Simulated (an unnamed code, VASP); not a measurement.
# Cross-check of Zr11Ti32N32O22 (amorphous ZrO2 against TiN(100), 6.0 A) between VASP and the unnamed code

One calculation is typed for both programs; each brings its own data sets. How far apart do they land? Of the first pair: The structure shown is the start of the unnamed-code relaxation below; VASP solves that cell, so the two are compared at the walk's first step.

Program: the unnamed code. Level of theory: plane waves, with VASP 6.6.1 beside it; PBE. Results are calculated unless marked as measured.

### Step 1. The starting structure

The cell holds 97 atoms: 32 Ti, 32 N, 11 Zr and 22 O. Its edges and angles: a = 8.500 Å, b = 8.500 Å, c = 14.586 Å, α = 90.0°, β = 90.0°, γ = 90.0°. It derives from TiN (4 planes of rocksalt TiN(100)). A slab of 4 planes of rocksalt TiN(100) (starting lattice constant a = 4.25 A), 8.50 x 8.50 A in plane. 33 atoms (11 Zr, 22 O) packed at random between the slab and its periodic image at 5.2 g/cm^3 (a layer of 6.0 A) and pushed apart as soft spheres. Langevin MD at fixed cell with the MACE-MP-0b2 small potential (Batatia et al., arXiv:2401.00096), steps of 2 fs: 0.84 ps at 3200 K with the crystal held, 3200 to 1100 K in 2.4 ps with the crystal held, 1100 to 300 K in 1.2 ps with its inner planes held; soft walls kept the melt out of the crystal while it was held. Then all atoms and the cell's height relaxed. The structure's axis is c.

### Step 2. The unnamed code: relaxation, PBE

The unnamed code runs on its default PAW (the set named soft_2) files.

The two programs are compared at the cell with which this relaxation starts, whose forces are those of its first step.

input.yaml

```yaml
crystal:
  lattice:
    - [8.5, 0.0, 0.0]
    - [0.0, 8.5, 0.0]
    - [0.0, 0.0, 14.58586]
  atoms:
    - { symbol: Ti, position: [0.0006, 0.00078, 0.20048] }
    - { symbol: "N", position: [0.24986, 0.00186, 0.20105] }
    - { symbol: Ti, position: [0.99572, 0.24943, 0.06518] }
    - { symbol: "N", position: [0.25579, 0.25279, 0.04997] }
    - { symbol: Ti, position: [0.25625, 0.99947, 0.06217] }
    - { symbol: "N", position: [0.99774, 0.00043, 0.04971] }
    - { symbol: Ti, position: [0.2509, 0.2524, 0.19909] }
    - { symbol: "N", position: [0.00142, 0.25159, 0.20377] }
    - { symbol: Ti, position: [0.99831, 0.00241, 0.48848] }
    - { symbol: "N", position: [0.25129, 0.00126, 0.48942] }
    - { symbol: Ti, position: [0.00056, 0.2531, 0.34782] }
    - { symbol: "N", position: [0.24942, 0.25182, 0.34707] }
    - { symbol: Ti, position: [0.24753, 0.00179, 0.34545] }
    - { symbol: "N", position: [0.99971, 0.00143, 0.34695] }
    - { symbol: Ti, position: [0.24509, 0.2491, 0.48907] }
    - { symbol: "N", position: [0.99695, 0.25139, 0.49964] }
    - { symbol: Ti, position: [0.00135, 0.50177, 0.1997] }
    - { symbol: "N", position: [0.25086, 0.50164, 0.20168] }
    - { symbol: Ti, position: [0.99591, 0.75146, 0.06261] }
    - { symbol: "N", position: [0.25021, 0.75272, 0.05689] }
    - { symbol: Ti, position: [0.2536, 0.5051, 0.06299] }
    - { symbol: "N", position: [0.00206, 0.50048, 0.04766] }
    - { symbol: Ti, position: [0.25035, 0.75118, 0.20268] }
    - { symbol: "N", position: [0.00064, 0.75102, 0.20349] }
    - { symbol: Ti, position: [0.99675, 0.50091, 0.49289] }
    - { symbol: "N", position: [0.24894, 0.50079, 0.49134] }
    - { symbol: Ti, position: [0.00031, 0.75037, 0.34965] }
    - { symbol: "N", position: [0.24992, 0.75134, 0.34872] }
    - { symbol: Ti, position: [0.24895, 0.50141, 0.34757] }
    - { symbol: "N", position: [1.0e-05, 0.50192, 0.34839] }
    - { symbol: Ti, position: [0.24832, 0.75355, 0.49035] }
    - { symbol: "N", position: [0.00073, 0.75263, 0.50286] }
    - { symbol: Ti, position: [0.49992, 0.00048, 0.20357] }
    - { symbol: "N", position: [0.7506, 0.00029, 0.20263] }
    - { symbol: Ti, position: [0.50863, 0.24725, 0.06546] }
    - { symbol: "N", position: [0.75352, 0.24949, 0.05872] }
    - { symbol: Ti, position: [0.74479, 0.99733, 0.0635] }
    - { symbol: "N", position: [0.49951, 0.00279, 0.05852] }
    - { symbol: Ti, position: [0.7511, 0.25144, 0.20378] }
    - { symbol: "N", position: [0.50074, 0.25243, 0.20355] }
    - { symbol: Ti, position: [0.49977, 0.00069, 0.47806] }
    - { symbol: "N", position: [0.74665, 0.00191, 0.49116] }
    - { symbol: Ti, position: [0.49852, 0.25468, 0.3474] }
    - { symbol: "N", position: [0.74987, 0.25202, 0.34814] }
    - { symbol: Ti, position: [0.75191, 0.00097, 0.34709] }
    - { symbol: "N", position: [0.49973, 0.00132, 0.3448] }
    - { symbol: Ti, position: [0.75087, 0.25265, 0.48812] }
    - { symbol: "N", position: [0.49727, 0.24802, 0.49672] }
    - { symbol: Ti, position: [0.50085, 0.5032, 0.19956] }
    - { symbol: "N", position: [0.75114, 0.50097, 0.2013] }
    - { symbol: Ti, position: [0.5043, 0.7577, 0.05775] }
    - { symbol: "N", position: [0.75067, 0.74763, 0.06115] }
    - { symbol: Ti, position: [0.75145, 0.50051, 0.06225] }
    - { symbol: "N", position: [0.50379, 0.50263, 0.04729] }
    - { symbol: Ti, position: [0.75044, 0.74999, 0.20483] }
    - { symbol: "N", position: [0.50024, 0.75128, 0.20228] }
    - { symbol: Ti, position: [0.50221, 0.50218, 0.48953] }
    - { symbol: "N", position: [0.74926, 0.5034, 0.48982] }
    - { symbol: Ti, position: [0.49984, 0.7492, 0.35006] }
    - { symbol: "N", position: [0.75023, 0.75149, 0.35065] }
    - { symbol: Ti, position: [0.75097, 0.50233, 0.34702] }
    - { symbol: "N", position: [0.49987, 0.50222, 0.34729] }
    - { symbol: Ti, position: [0.7535, 0.75219, 0.49177] }
    - { symbol: "N", position: [0.50104, 0.75541, 0.50381] }
    - { symbol: Zr, position: [0.52049, 0.51499, 0.88778] }
    - { symbol: Zr, position: [0.00202, 0.77311, 0.66584] }
    - { symbol: Zr, position: [0.99241, 0.49577, 0.88819] }
    - { symbol: Zr, position: [0.51544, 0.76276, 0.65571] }
    - { symbol: Zr, position: [0.6206, 0.09554, 0.83462] }
    - { symbol: Zr, position: [0.97537, 0.23552, 0.66651] }
    - { symbol: Zr, position: [0.97386, 0.00613, 0.88985] }
    - { symbol: Zr, position: [0.50301, 0.23495, 0.64578] }
    - { symbol: Zr, position: [0.24725, 0.77124, 0.8636] }
    - { symbol: Zr, position: [0.26556, 0.24929, 0.89078] }
    - { symbol: Zr, position: [0.24923, 0.49042, 0.68777] }
    - { symbol: O, position: [0.41103, 0.64617, 0.77223] }
    - { symbol: O, position: [0.51435, 0.25152, 0.92647] }
    - { symbol: O, position: [0.25508, 0.50625, 0.9175] }
    - { symbol: O, position: [0.24613, 0.25566, 0.62838] }
    - { symbol: O, position: [0.75461, 0.7488, 0.64389] }
    - { symbol: O, position: [0.83657, 0.13881, 0.78551] }
    - { symbol: O, position: [0.47943, 0.75131, 0.92228] }
    - { symbol: O, position: [0.01257, 0.49427, 0.63046] }
    - { symbol: O, position: [0.74175, 0.26528, 0.62839] }
    - { symbol: O, position: [0.09216, 0.91546, 0.77869] }
    - { symbol: O, position: [0.73957, 0.96557, 0.92302] }
    - { symbol: O, position: [0.0155, 0.24746, 0.92694] }
    - { symbol: O, position: [0.43544, 0.32279, 0.77701] }
    - { symbol: O, position: [0.24567, 0.00741, 0.91721] }
    - { symbol: O, position: [0.25062, 0.73623, 0.6299] }
    - { symbol: O, position: [0.99814, 0.00738, 0.62409] }
    - { symbol: O, position: [0.01283, 0.74943, 0.92404] }
    - { symbol: O, position: [0.51711, 0.99979, 0.7154] }
    - { symbol: O, position: [0.11121, 0.33181, 0.77986] }
    - { symbol: O, position: [0.7559, 0.49948, 0.90624] }
    - { symbol: O, position: [0.094, 0.6258, 0.7772] }
    - { symbol: O, position: [0.48591, 0.49638, 0.62691] }
kpoints:
  mp_grid: { grid: [2, 2, 1] }
hamiltonian:
  xc: pbe
scf:
  occupations: { method: fermi_dirac, width: 0.1 }
output:
  forces: true
relax:
  f_tol: 0.08
  max_steps: 90
  cell: { fix: [a, b, alpha, beta, gamma] }
```

Started as:

```
$ dft run input.yaml --threads 4 --pin off --max-ram 8192MiB --backend cpu --events-out ev --progress --plain --runs-dir out
```

Numbers of over 12 decimals in the logs are rounded to 6 here.

Log:

```text
Engine: dft, x86_64-unknown-linux-gnu
Pseudopotentials: kind: paw
Pseudopotential: Ti, paw, valence charge 12, recommended cutoff 420 eV (normal), Ti.paw
Pseudopotential: N, paw, valence charge 5, recommended cutoff 420 eV (normal), N.paw
Pseudopotential: Zr, paw, valence charge 12, recommended cutoff 420 eV (normal), Zr.paw
Pseudopotential: O, paw, valence charge 6, recommended cutoff 420 eV (normal), O.paw
Functional definition: PBE
  parameter kappa = 0.804
  parameter beta = 0.066725
  exchange = pbe_x(kappa = kappa, mu = beta*pi^2/3)
  correlation = pbe_c(beta = beta)
Crystal: 97 atoms, lattice volume = 1053.828 Å³
Basis set: ecut = 420 eV, 20585 PW (Γ), exchange–correlation on 120×120×200 points (8 copies of the dense FFT grid, shifted against one another)
Bands: 501, of which v1, the nominal top of the filled ones, is band 404 counted from 1 (403 counted from 0)
Symmetry: 1 space group operations
Space group: P1 (ITA 1), of the structure as read, at distance tolerance 1.0e-4 Å
k-points: 4
Non-local potential: Ti, projectors of the file, l = 0: 3, l = 1: 2, l = 2: 3, l = 3: 1
Non-local potential: N, projectors of the file, l = 0: 2, l = 1: 2, l = 2: 1
Non-local potential: Zr, projectors of the file, l = 0: 3, l = 1: 2, l = 2: 2, l = 3: 2
Non-local potential: O, projectors of the file, l = 0: 2, l = 1: 2, l = 2: 1
PAW form: soft (Blöchl's): semilocal exchange-correlation on the pseudo side does not see the compensation charge
PAW one-centre angular grid: Ti, 590 points (default); XC on 64 Gauss nodes
PAW one-centre angular grid: N, 110 points (default); XC on 64 Gauss nodes
PAW one-centre angular grid: Zr, 590 points (default); XC on 64 Gauss nodes
PAW one-centre angular grid: O, 110 points (default); XC on 64 Gauss nodes
Initial density: superposition of atomic densities (neutral atoms: chi_scale 0, normalization atom), corrected by the library's trained network
Initial wavefunctions: pseudopotential atomic-orbital guess
Functional: x = pbe(κ = 0.804, μ = 0.219515), c = pbe(β = 0.066725)
SCF iter   1: F=—  HF=-150939.758441 eV  |F-HF|=—  |Δ(HF+E_count)|=         —  Δρ=7.81e-3  dr2=2.31e0  ethr=1.77e-3  ⟨swp⟩=4.2  Hψ=7490  notcnv=0
preconditioner: auto → LDOS  [metal: Δε(μ)=0.032 eV  Ē_g=9.081 eV  σ=0.100 eV  W_gap=0.08  n_scr=304 (ndim 8)  ℏωp=24.6 eV  f_vac=0.045  D(μ)=31.16/eV (n_scr^D=214)  β→1.0]
SCF iter   2: F=—  HF=-150939.619911 eV  |F-HF|=—  |Δ(HF+E_count)|=   1.39e-1  Δρ=4.28e-3  dr2=4.02e-1  ethr=2.86e-4  ⟨swp⟩=2.0  Hψ=3402  notcnv=0
SCF iter   3: F=—  HF=-150939.578305 eV  |F-HF|=—  |Δ(HF+E_count)|=   4.16e-2  Δρ=2.49e-3  dr2=9.56e-2  ethr=4.97e-5  ⟨swp⟩=2.0  Hψ=3317  notcnv=0
SCF iter   4: F=—  HF=-150939.565323 eV  |F-HF|=—  |Δ(HF+E_count)|=   1.30e-2  Δρ=7.85e-4  dr2=1.38e-2  ethr=1.18e-5  ⟨swp⟩=2.0  Hψ=2892  notcnv=0
SCF iter   5: F=—  HF=-150939.564178 eV  |F-HF|=—  |Δ(HF+E_count)|=   1.15e-3  Δρ=2.73e-4  dr2=1.79e-3  ethr=1.71e-6  ⟨swp⟩=2.0  Hψ=2899  notcnv=0
SCF iter   6: F=—  HF=-150939.564076 eV  |F-HF|=—  |Δ(HF+E_count)|=   1.02e-4  Δρ=1.13e-4  dr2=2.22e-4  ethr=2.21e-7  ⟨swp⟩=2.0  Hψ=2909  notcnv=0
SCF iter   7: F=—  HF=-150939.564040 eV  |F-HF|=—  |Δ(HF+E_count)|=   3.59e-5  Δρ=4.73e-5  dr2=3.13e-5  ethr=2.75e-8  ⟨swp⟩=2.0  Hψ=2959  notcnv=0
SCF iter   8: F=—  HF=-150939.558461 eV  |F-HF|=—  |Δ(HF+E_count)|=   5.58e-3  Δρ=2.63e-5  dr2=7.02e-6  ethr=3.87e-9  ⟨swp⟩=2.0  Hψ=3705  notcnv=0
SCF iter   9: F=—  HF=-150939.558461 eV  |F-HF|=—  |Δ(HF+E_count)|=   5.05e-7  Δρ=1.11e-5  dr2=1.42e-6  ethr=8.69e-10  ⟨swp⟩=2.0  Hψ=2888  notcnv=0
SCF iter  10: F=—  HF=-150939.558461 eV  |F-HF|=—  |Δ(HF+E_count)|=   2.34e-7  Δρ=4.79e-6  dr2=3.20e-7  ethr=1.75e-10  ⟨swp⟩=2.0  Hψ=2971  notcnv=0
SCF iter  11: F=-150939.558461 eV  HF=-150939.558461 eV  |F-HF|=6.46e-8  |Δ(HF+E_count)|=   4.31e-9  Δρ=2.52e-6  dr2=9.11e-8  ethr=1.24e-11  ⟨swp⟩=4.0  Hψ=5605  notcnv=0
SCF 1 converged in 11 iterations: F = -150939.558461 eV  dr2 = 9.11e-8
  greatest PAW one-centre occupation: 0.999 electrons in one spin orbital (limit 2), on the Ti atom at site 50 (counted from 0), in its partial waves of l = 0
relax step   1: F+E_penalty+E_count = -150939.55846136 eV  Δ(F+E_penalty+E_count) = +0.000e0 eV  max|allowed force component| = 1.115e0 eV/Å  Δτ_max = 0.0000 Å  P = -1.446 GPa  Ω = 1053.828 Å³  fix = [a, b, alpha, beta, gamma]  reactions: a -3.257, b -3.609 GPa; alpha +0.164, beta -0.435, gamma +0.097 GPa/rad  (11 SCF iters, dr2 threshold 1.00e-7 eV, accepted)
Crystal: 97 atoms, lattice volume = 1060.056 Å³
Basis set: ecut = 420 eV, 20705 PW (Γ), exchange–correlation on 120×120×200 points (8 copies of the dense FFT grid, shifted against one another)
Initial density: handed on by an earlier stage of this run
Initial wavefunctions: those handed on with the density
iter 1 solved again at ethr=2.26e-4 eV; its pass at ethr=3.10e-3 eV (dr2=1.82e0 eV) is discarded
[...]
atom  96  O     -0.00224492    -0.00288482    -0.00138795
  atom  97  O     -0.00449087     0.00460469     0.00305926
  max |Σ_I F_I| component: 2.47e-5 eV/Å
--- Stress (GPa, compression-positive) ---
       -3.299151       0.071801       0.156446
        0.071801      -3.942344      -0.024082
        0.156446      -0.024082      -0.014068
  P = ⅓ Tr σ = -2.4185 GPa (-24.185 kbar)
--- Relaxed structure (10 steps of the walk, 8 accepted, 2 SCFs on fresh bases) ---
  F+E_penalty+E_count = -150940.44690534 eV   max|allowed force component| = 1.556e-2 eV/Å   (the final SCF, on the basis selected at the relaxed cell)
  cell:  # Å, volume = 1064.4065 Å³
    - [8.5, 0, 0]
    - [0, 8.5, 0]
    - [0, 0, 14.732270]
  atoms:
    - { symbol: Ti, position: [3.1926744925736986e-5, 0.000492492, 0.204299] }
    - { symbol: N, position: [0.249428, 0.00115175, 0.200918] }
    - { symbol: Ti, position: [0.989906, 0.246777, 0.064279] }
    - { symbol: N, position: [0.254649, 0.251328, 0.051458] }
    - { symbol: Ti, position: [0.257312, 0.999586, 0.063742] }
    - { symbol: N, position: [0.997770, 0.00104586, 0.052494] }
    - { symbol: Ti, position: [0.250935, 0.253340, 0.202660] }
    - { symbol: N, position: [0.000442029, 0.251294, 0.202175] }
    - { symbol: Ti, position: [0.998960, 0.00247234, 0.487693] }
    - { symbol: N, position: [0.249715, 0.000844798, 0.484823] }
    - { symbol: Ti, position: [-0.000600409, 0.251825, 0.344897] }
    - { symbol: N, position: [0.249233, 0.251246, 0.346581] }
    - { symbol: Ti, position: [0.248946, 0.000967331, 0.342409] }
    - { symbol: N, position: [0.999738, 0.00113502, 0.346965] }
    - { symbol: Ti, position: [0.243868, 0.247639, 0.487043] }
    - { symbol: N, position: [0.998313, 0.250841, 0.496814] }
    - { symbol: Ti, position: [0.0016713, 0.501428, 0.202576] }
    - { symbol: N, position: [0.250438, 0.501909, 0.201454] }
    - { symbol: Ti, position: [0.993705, 0.754195, 0.062581] }
    - { symbol: N, position: [0.249329, 0.752283, 0.057320] }
    - { symbol: Ti, position: [0.253807, 0.504942, 0.063555] }
    - { symbol: N, position: [-0.000480288, 0.500418, 0.048031] }
    - { symbol: Ti, position: [0.250227, 0.749831, 0.204137] }
    - { symbol: N, position: [-0.00028725, 0.750823, 0.202515] }
    - { symbol: Ti, position: [0.998562, 0.500032, 0.491779] }
    - { symbol: N, position: [0.250159, 0.500774, 0.485172] }
    - { symbol: Ti, position: [0.000241654, 0.750583, 0.346644] }
    - { symbol: N, position: [0.250045, 0.750854, 0.348291] }
    - { symbol: Ti, position: [0.249733, 0.501274, 0.343267] }
    - { symbol: N, position: [-0.000118058, 0.501265, 0.348076] }
    - { symbol: Ti, position: [0.246741, 0.753772, 0.489049] }
    - { symbol: N, position: [1.5299775006194196e-5, 0.751981, 0.501128] }
    - { symbol: Ti, position: [0.498774, -0.000698108, 0.206943] }
    - { symbol: N, position: [0.750016, 0.000313269, 0.202747] }
    - { symbol: Ti, position: [0.510814, 0.244414, 0.065428] }
    - { symbol: N, position: [0.751719, 0.250523, 0.063676] }
    - { symbol: Ti, position: [0.742334, 0.996395, 0.064642] }
    - { symbol: N, position: [0.499359, 0.00113694, 0.063269] }
    - { symbol: Ti, position: [0.750728, 0.251912, 0.207161] }
    - { symbol: N, position: [0.500725, 0.251344, 0.203650] }
    - { symbol: Ti, position: [0.499039, -0.0011663, 0.480549] }
    - { symbol: N, position: [0.749234, 0.00126691, 0.485296] }
    - { symbol: Ti, position: [0.499678, 0.252940, 0.347563] }
    - { symbol: N, position: [0.750094, 0.251463, 0.348943] }
    - { symbol: Ti, position: [0.750314, 0.000742629, 0.344229] }
    - { symbol: N, position: [0.499713, 0.000907987, 0.347189] }
    - { symbol: Ti, position: [0.753054, 0.252011, 0.487845] }
    - { symbol: N, position: [0.499053, 0.247552, 0.493746] }
    - { symbol: Ti, position: [0.499078, 0.502864, 0.202306] }
    - { symbol: N, position: [0.750173, 0.501452, 0.202101] }
    - { symbol: Ti, position: [0.504542, 0.757779, 0.058379] }
    - { symbol: N, position: [0.749393, 0.749569, 0.063821] }
    - { symbol: Ti, position: [0.750073, 0.503289, 0.065712] }
    - { symbol: N, position: [0.504127, 0.501838, 0.049668] }
    - { symbol: Ti, position: [0.749589, 0.749874, 0.207548] }
    - { symbol: N, position: [0.499954, 0.750713, 0.202610] }
    - { symbol: Ti, position: [0.501116, 0.503910, 0.491214] }
    - { symbol: N, position: [0.749734, 0.502352, 0.485744] }
    - { symbol: Ti, position: [0.499985, 0.749123, 0.349242] }
    - { symbol: N, position: [0.750324, 0.750765, 0.350423] }
    - { symbol: Ti, position: [0.750446, 0.501438, 0.343623] }
    - { symbol: N, position: [0.499920, 0.501550, 0.347256] }
    - { symbol: Ti, position: [0.754602, 0.751038, 0.489699] }
    - { symbol: N, position: [0.502239, 0.756074, 0.503085] }
    - { symbol: Zr, position: [0.517716, 0.514626, 0.891233] }
    - { symbol: Zr, position: [0.00416795, 0.776229, 0.664953] }
    - { symbol: Zr, position: [0.990526, 0.496418, 0.891506] }
    - { symbol: Zr, position: [0.517733, 0.767862, 0.653917] }
    - { symbol: Zr, position: [0.627476, 0.118022, 0.827957] }
    - { symbol: Zr, position: [0.978323, 0.235083, 0.666522] }
    - { symbol: Zr, position: [0.971210, 0.00693241, 0.889711] }
    - { symbol: Zr, position: [0.502967, 0.234708, 0.640555] }
    - { symbol: Zr, position: [0.245035, 0.766027, 0.869604] }
    - { symbol: Zr, position: [0.263396, 0.248493, 0.892634] }
    - { symbol: Zr, position: [0.248671, 0.493431, 0.687039] }
    - { symbol: O, position: [0.405147, 0.646940, 0.774270] }
    - { symbol: O, position: [0.508189, 0.251556, 0.929301] }
    - { symbol: O, position: [0.255408, 0.504670, 0.916296] }
    - { symbol: O, position: [0.249764, 0.262564, 0.627219] }
    - { symbol: O, position: [0.756519, 0.751807, 0.646466] }
    - { symbol: O, position: [0.849582, 0.145434, 0.784778] }
    - { symbol: O, position: [0.478749, 0.746761, 0.924553] }
    - { symbol: O, position: [0.017199, 0.490153, 0.629246] }
    - { symbol: O, position: [0.744175, 0.259290, 0.630488] }
    - { symbol: O, position: [0.084231, 0.912470, 0.780540] }
    - { symbol: O, position: [0.737383, 0.985468, 0.920341] }
    - { symbol: O, position: [0.015006, 0.248186, 0.927455] }
    - { symbol: O, position: [0.449626, 0.313079, 0.778253] }
    - { symbol: O, position: [0.244232, 0.00553652, 0.913733] }
    - { symbol: O, position: [0.246353, 0.731765, 0.630421] }
    - { symbol: O, position: [0.998160, 0.00811095, 0.624409] }
    - { symbol: O, position: [0.011236, 0.750927, 0.925596] }
    - { symbol: O, position: [0.526081, 0.995009, 0.726168] }
    - { symbol: O, position: [0.118529, 0.329015, 0.779179] }
    - { symbol: O, position: [0.754337, 0.497680, 0.891029] }
    - { symbol: O, position: [0.088229, 0.624379, 0.778097] }
    - { symbol: O, position: [0.482335, 0.496545, 0.626816] }
```

It took 11 min on 4 threads of Intel Xeon Platinum 8259CL at 2.50GHz (Skylake/Cascade Lake), shared host; peak memory 5.7 GiB.

In the SCF lines HF is the Harris–Foulkes energy and dr2 the Hartree energy of the density residual, in eV; the loop may stop once dr2 is under the threshold and the program's other checks hold. Hψ counts applications of the Hamiltonian.

[end of part 1 of 2]

[Lines on the potential files, build, host, timing and source positions are cut from VASP's logs without a mark.]

[Logs are printed without paths, hosts, clocks, repeated set-up lines and the standing remarks that a program may print on its own settings, such as how far it seeks lower states.]

[Hosts, paths, dates, database ids (printed as entryN), source tags and the programs' standing remarks are cut or masked in the printed files.]

[VASP runs that did not converge can be left out without a line of their own.]
